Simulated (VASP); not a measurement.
# LuSe (Fm-3m) in VASP: single point with r2SCAN

Aim: the single point of LuSe with r2SCAN.

Everything below comes from runs of VASP 6.6.1. Logs are shortened: lines on timing, memory, paths and dates and some standing lists are left out, and cuts for length are marked.

## 1. The cell of the first run

Symmetry: Fm-3m, No. 225, cubic system. The conventional cell has a = 5.576 Å, b = 5.576 Å, c = 5.576 Å, α = 90.00°, β = 90.00°, γ = 90.00°. Within 3.7 Å of Lu (site symmetry m-3m) lie 6 Se at 2.79 Å. Se (site symmetry m-3m) has 6 Lu at 2.79 Å within 3.7 Å.

## 2. Single point, r2SCAN

File POSCAR:

```
LuSe
1.0
    0.0000000000      2.7880000000      2.7880000000
    2.7880000000      0.0000000000      2.7880000000
    2.7880000000      2.7880000000      0.0000000000
Lu Se
1 1
Direct
    0.0000000000      0.0000000000      0.0000000000
    0.5000000000      0.5000000000      0.5000000000
```

File INCAR.step1:

```
SYSTEM = LuSe
PREC     = Accurate       ! precision mode
ENCUT    = 660            ! plane-wave cutoff, eV
ISMEAR   = -1             ! smearing method
SIGMA    = 0.1            ! smearing width, eV
LREAL    = .FALSE.        ! projectors in reciprocal space
LASPH    = .TRUE.         ! aspherical terms in the spheres
NELM     = 120            ! most SCF steps
NBANDS   = 22             ! bands
GGA      = PE             ! functional
ALGO     = Normal         ! electronic algorithm
EDIFF    = 1E-5           ! SCF threshold, eV
LWAVE    = .TRUE.         ! write WAVECAR
LCHARG   = .FALSE.        ! write CHGCAR
GGA_COMPAT= .FALSE.
```

File INCAR.step2:

```
SYSTEM = LuSe
PREC     = Accurate       ! precision mode
ENCUT    = 660            ! plane-wave cutoff, eV
EDIFF    = 1E-6           ! SCF threshold, eV
ISMEAR   = -1             ! smearing method
SIGMA    = 0.1            ! smearing width, eV
LREAL    = .FALSE.        ! projectors in reciprocal space
LASPH    = .TRUE.         ! aspherical terms in the spheres
NELM     = 120            ! most SCF steps
ALGO     = Normal         ! electronic algorithm
ISIF     = 2              ! what is computed and relaxed
LWAVE    = .FALSE.        ! write WAVECAR
LCHARG   = .FALSE.        ! write CHGCAR
METAGGA  = R2SCAN         ! meta-GGA
LMIXTAU  = .TRUE.       
NBANDS   = 22             ! bands
ISTART   = 1            
GGA_COMPAT= .FALSE.
```

File KPOINTS:

```
regular mesh
0
G
  6 6 6
  0 0 0
```

Potentials or basis: VASP PAW PBE potentials, release 64 (Lu, Se).

Started as:

```bash
$ cat potpaw_PBE.64/Lu/POTCAR potpaw_PBE.64/Se/POTCAR > POTCAR
$ cp INCAR.step1 INCAR
$ mpirun -np 1 vasp_std > vasp.out
$ cp INCAR.step2 INCAR
$ mpirun -np 1 vasp_std > vasp.out
```

OUTCAR:

```text
SYSTEM = LuSe
   PREC = Accurate
   ENCUT = 660
   EDIFF = 1E-6
   ISMEAR = -1
   LREAL = .FALSE.
   LASPH = .TRUE.
   NELM = 120
   ISIF = 2
   METAGGA = R2SCAN
   ISTART = 1

 ion  position               nearest neighbor table
   1  0.000  0.000  0.000-   2 2.79   2 2.79   2 2.79   2 2.79   2 2.79   2 2.79
   2  0.500  0.500  0.500-   1 2.79   1 2.79   1 2.79   1 2.79   1 2.79   1 2.79

  LATTYP: Found a face centered cubic cell.
 ALAT       =     5.5760000000

  Lattice vectors:

 A1 = (   0.0000000000,   2.7880000000,   2.7880000000)
 A2 = (   2.7880000000,   0.0000000000,   2.7880000000)
 A3 = (   2.7880000000,   2.7880000000,   0.0000000000)

Analysis of symmetry for initial positions (statically):
=====================================================================
 Subroutine PRICEL returns:
 Original cell was already a primitive cell.

 Routine SETGRP: Setting up the symmetry group for a
 face centered cubic supercell.

 Subroutine GETGRP returns: Found 48 space group operations
 (whereof 48 operations were pure point group operations)
 out of a pool of 48 trial point group operations.

The static configuration has the point symmetry O_h .

Analysis of symmetry for dynamics (positions and initial velocities):
=====================================================================
 Subroutine PRICEL returns:
 Original cell was already a primitive cell.

 Routine SETGRP: Setting up the symmetry group for a
 face centered cubic supercell.

 Subroutine GETGRP returns: Found 48 space group operations
 (whereof 48 operations were pure point group operations)
 out of a pool of 48 trial point group operations.

The dynamic configuration has the point symmetry O_h .

 Subroutine INISYM returns: Found 48 space group operations
 (whereof 48 operations are pure point group operations),
 and found     1 'primitive' translations

----------------------------------------------------------------------------------------

                                     Primitive cell

  volume of cell :      43.3419

  direct lattice vectors                    reciprocal lattice vectors
     0.000000000  2.788000000  2.788000000    -0.179340029  0.179340029  0.179340029
     2.788000000  0.000000000  2.788000000     0.179340029 -0.179340029  0.179340029
     2.788000000  2.788000000  0.000000000     0.179340029  0.179340029 -0.179340029

  length of vectors
     3.942827412  3.942827412  3.942827412     0.310626042  0.310626042  0.310626042

  position of ions in fractional coordinates (direct lattice)
     0.000000000  0.000000000  0.000000000
     0.500000000  0.500000000  0.500000000

  ion indices of the primitive-cell ions
   primitive index   ion index
                 1           1
                 2           2

----------------------------------------------------------------------------------------

 KPOINTS: regular mesh

Automatic generation of k-mesh.
 Grid dimensions read from file:
 generate k-points for:    6    6    6

 Generating k-lattice:

  Cartesian coordinates                     Fractional coordinates (reciprocal lattice)
    -0.029890005  0.029890005  0.029890005     0.166666667  0.000000000  0.000000000
     0.029890005 -0.029890005  0.029890005     0.000000000  0.166666667  0.000000000
     0.029890005  0.029890005 -0.029890005     0.000000000  0.000000000  0.166666667

  Length of vectors
     0.051771007  0.051771007  0.051771007

  Shift w.r.t. Gamma in fractional coordinates (k-lattice)
     0.000000000  0.000000000  0.000000000

 Subroutine IBZKPT returns following result:
 ===========================================

 Found     16 irreducible k-points:

 Following reciprocal coordinates:
            Coordinates               Weight
  0.000000  0.000000  0.000000      1.000000
  0.166667  0.000000  0.000000      8.000000
  0.333333  0.000000  0.000000      8.000000
  0.500000  0.000000  0.000000      4.000000
  0.166667  0.166667  0.000000      6.000000
  0.333333  0.166667  0.000000     24.000000
[... 8 lines left out ...]
 -0.333333  0.333333  0.166667     24.000000
 -0.333333  0.500000  0.166667     12.000000
   k-points           NKPTS =     16   k-points in BZ     NKDIM =     16   number of bands    NBANDS=     22
   number of dos      NEDOS =    301   number of ions     NIONS =      2
   total plane-waves  NPLWV =  46656
   dimension x,y,z NGX =    36 NGY =   36 NGZ =   36
   dimension x,y,z NGXF=    72 NGYF=   72 NGZF=   72
   ions per type =               1   1
   NGX,Y,Z   is equivalent  to a cutoff of  15.18, 15.18, 15.18 a.u.
   NGXF,Y,Z  is equivalent  to a cutoff of  30.36, 30.36, 30.36 a.u.
 SYSTEM =  LuSe
   PREC   = accura    normal or accurate (medium, high low for compatibility)
   ISTART =      1    job   : 0-new  1-cont  2-samecut
   ICHARG =      0    charge: 1-file 2-atom 10-const
   ISPIN  =      1    spin polarized calculation?
   LNONCOLLINEAR =      F non collinear calculations
   LSORBIT =      F    spin-orbit coupling
   LASPH  =      T    aspherical Exc in radial PAW
   ENCUT  =  660.0 eV  48.51 Ry    6.96 a.u.   8.26  8.26  8.26*2*pi/ulx,y,z
   NELM   =    120;   NELMIN=  2; NELMDL=  0     # of ELM steps
   EDIFF  = 0.1E-05   stopping-criterion for ELM
   LREAL  =      F    real-space projection
   EDIFFG = 0.1E-04   stopping-criterion for IOM
   NSW    =      0    number of steps for IOM
   IBRION =     -1    ionic relax: 0-MD 1-quasi-New 2-CG
   NFREE  =      0    steps in history (QN), initial steepest desc. (CG)
   ISIF   =      2    stress and relaxation
   ISYM   =      2    0-nonsym 1-usesym 2-fastsym
   POTIM  = 0.5000    time-step for ionic-motion
   TEBEG  =    0.0;   TEEND  =   0.0 temperature during run
   PSTRESS=    0.0 pullay stress
   NELECT =      31.0000    total number of electrons
   NUPDOWN=      -1.0000    fix difference up-down
   EMIN   =  10.00;   EMAX   =-10.00  energy-range for DOS
   EFERMI =   0.00;   METHOD = LEGACY
   ISMEAR =    -1;   SIGMA  =   0.10  broadening in eV -4-tet -1-fermi 0-gaus
   EFERMI_NEDOS =   21; number of points for ismear=-14 and -15
   IALGO  =     38    algorithm
   IMIX   =      4    mixing-type and parameters
     AMIX     =   0.40;   BMIX     =  1.00
     AMIX_MAG =   1.60;   BMIX_MAG =  1.00
  volume/ion in A,a.u.               =      21.67       146.24
  Fermi-wavevector in a.u.,A,eV,Ry     =   1.464061  2.766675 29.163759  2.143476
  Thomas-Fermi vector in A             =   2.580082
   LORBIT       =      0    0 simple, 1 ext, 2 COOP (PROOUT), +10 PAW based schemes
   METAGGA = R2SCAN    functional components
   LHFCALC =     F    Hartree Fock is set to
   AEXX    =    0.0000 exact exchange contribution
   IVDW    =     0    specifies the selected vdW correction
   LEPSILON=     F    determine dielectric tensor
   LRPA    =     F    only Hartree local field effects (RPA)
 non-spin polarized calculation
  energy-cutoff  :      660.00
  volume of cell :       43.34
 maximum number of plane-waves:      1687
 NGX is ok and might be reduce to    36
   NGX = 17   NGY = 17   NGZ = 17

 number of electron      31.0000001 magnetization

 Free energy of the ion-electron system (eV)
  ---------------------------------------------------
  ext. energy  EPLUGINS =         0.00000000
  ---------------------------------------------------
  free energy    TOTEN  =       -55.92514311 eV

  energy without entropy =      -55.90599738  energy(sigma->0) =      -55.91557024

 E-fermi :   6.1477     XC(G=0): -11.8033

 val. band max:        6.0769431326   @ k =   0.1667   0.0000   0.0000
 cond. band min:       6.4018300245   @ k =  -0.3333   0.3333   0.0000
 fundamental gap:      0.3248868919
 Fermi energy:         6.1477443529

 k-point     1 :       0.0000    0.0000    0.0000
  band No.  band energies     occupation
      1     -53.2550      2.00000
      2     -23.2739      2.00000
      3     -23.2739      2.00000
      4     -23.2739      2.00000
      5     -10.6801      2.00000
      6      -0.6453      2.00000
[... 14 lines left out ...]
     21       6.8082      0.00270
     22      13.0050      0.00000

 k-point     2 :       0.1667    0.0000    0.0000
  band No.  band energies     occupation
      1     -53.2536      2.00000
      2     -23.3236      2.00000
      3     -23.2774      2.00000
      4     -23.2774      2.00000
      5     -10.3920      2.00000
      6      -0.7112      2.00000
[... 14 lines left out ...]
     21       8.5751      0.00000
     22      14.1032      0.00000

 k-point     3 :       0.3333    0.0000    0.0000
  band No.  band energies     occupation
      1     -53.2510      2.00000
      2     -23.4204      2.00000
      3     -23.2842      2.00000
      4     -23.2842      2.00000
      5      -9.7403      2.00000
      6      -1.4077      2.00000
[... 14 lines left out ...]
     21      10.6059      0.00000
     22      13.8191      0.00000

 k-point     4 :       0.5000    0.0000    0.0000
  band No.  band energies     occupation
      1     -53.2497      2.00000
      2     -23.4676      2.00000
      3     -23.2876      2.00000
      4     -23.2876      2.00000
      5      -9.3575      2.00000
      6      -2.1605      2.00000
[... 14 lines left out ...]
     21      11.7902      0.00000
     22      13.0594      0.00000

 k-point     5 :       0.1667    0.1667    0.0000
  band No.  band energies     occupation
      1     -53.2532      2.00000
      2     -23.3178      2.00000
      3     -23.2888      2.00000
      4     -23.2888      2.00000
      5     -10.3319      2.00000
      6      -0.7065      2.00000
[... 217 lines left out ...]
 k-point    14 :       0.5000    0.3333    0.1667
  band No.  band energies     occupation
      1     -53.2492      2.00000
      2     -23.4062      2.00000
      3     -23.3388      2.00000
      4     -23.3053      2.00000
      5      -9.6265      2.00000
      6      -1.1467      2.00000
[... 14 lines left out ...]
     21      11.4625      0.00000
     22      13.2534      0.00000

 k-point    15 :      -0.3333    0.3333    0.1667
  band No.  band energies     occupation
      1     -53.2483      2.00000
      2     -23.4115      2.00000
      3     -23.3553      2.00000
      4     -23.3166      2.00000
      5      -9.4927      2.00000
      6      -1.0992      2.00000
[... 14 lines left out ...]
     21      12.2369      0.00000
     22      13.8653      0.00000

 k-point    16 :      -0.3333    0.5000    0.1667
  band No.  band energies     occupation
      1     -53.2479      2.00000
      2     -23.3995      2.00000
      3     -23.3556      2.00000
      4     -23.3396      2.00000
      5      -9.5926      2.00000
      6      -0.6636      2.00000
[... 14 lines left out ...]
     21      11.3867      0.00000
     22      14.2657      0.00000

------------------------ aborting loop because EDIFF is reached ----------------------------------------

  FORCE on cell =-STRESS in cart. coord.  units (eV):
  Direction    XX          YY          ZZ          XY          YZ          ZX
  --------------------------------------------------------------------------------------
  -------------------------------------------------------------------------------------
  Total        0.5764312      0.5764312      0.5764312      0.0000000     -0.0000000      0.0000000
  in kB       21.3083482     21.3083482     21.3083482      0.0000000     -0.0000000      0.0000000
  external PRESSURE =      21.3083482 kB  Pullay stress =       0.0000000 kB

 VOLUME and BASIS-vectors are now :
 -----------------------------------------------------------------------------
  energy-cutoff  :      660.00
  volume of cell :       43.34
      direct lattice vectors                 reciprocal lattice vectors
     0.000000000  2.788000000  2.788000000    -0.179340029  0.179340029  0.179340029
     2.788000000  0.000000000  2.788000000     0.179340029 -0.179340029  0.179340029
     2.788000000  2.788000000  0.000000000     0.179340029  0.179340029 -0.179340029

 POSITION                                       TOTAL-FORCE (eV/Angst)
 -----------------------------------------------------------------------------------
      0.00000      0.00000      0.00000        -0.000000      0.000000     -0.000000
      2.78800      2.78800      2.78800         0.000000     -0.000000      0.000000
 -----------------------------------------------------------------------------------
    total drift:                               -0.000000      0.000000      0.000000

  FREE ENERGIE OF THE ION-ELECTRON SYSTEM (eV)
  ---------------------------------------------------
  free  energy   TOTEN  =       -55.9251431073 eV

  energy  without entropy=      -55.9059973823  energy(sigma->0) =      -55.91557024
```

It took 96 s on 1 thread of Intel Xeon (Emerald Rapids), shared host; peak memory 0.24 GiB.

What came out:

- Free energy: -55.9251 eV
- Pressure: 2.1 GPa
- Band gap on the k mesh: zero (an odd number of electrons rules out a gap without spin polarisation)

Caveat: the PAW data sets were made with another functional, which shifts forces and pressure a little; spin-orbit coupling is left out, which moves the levels of the heavy elements; an odd number of electrons without spin polarisation forces a metal; a magnetic or distorted state may lie lower.

The gap in the log of VASP goes by the Fermi energy; the results here count the filled bands.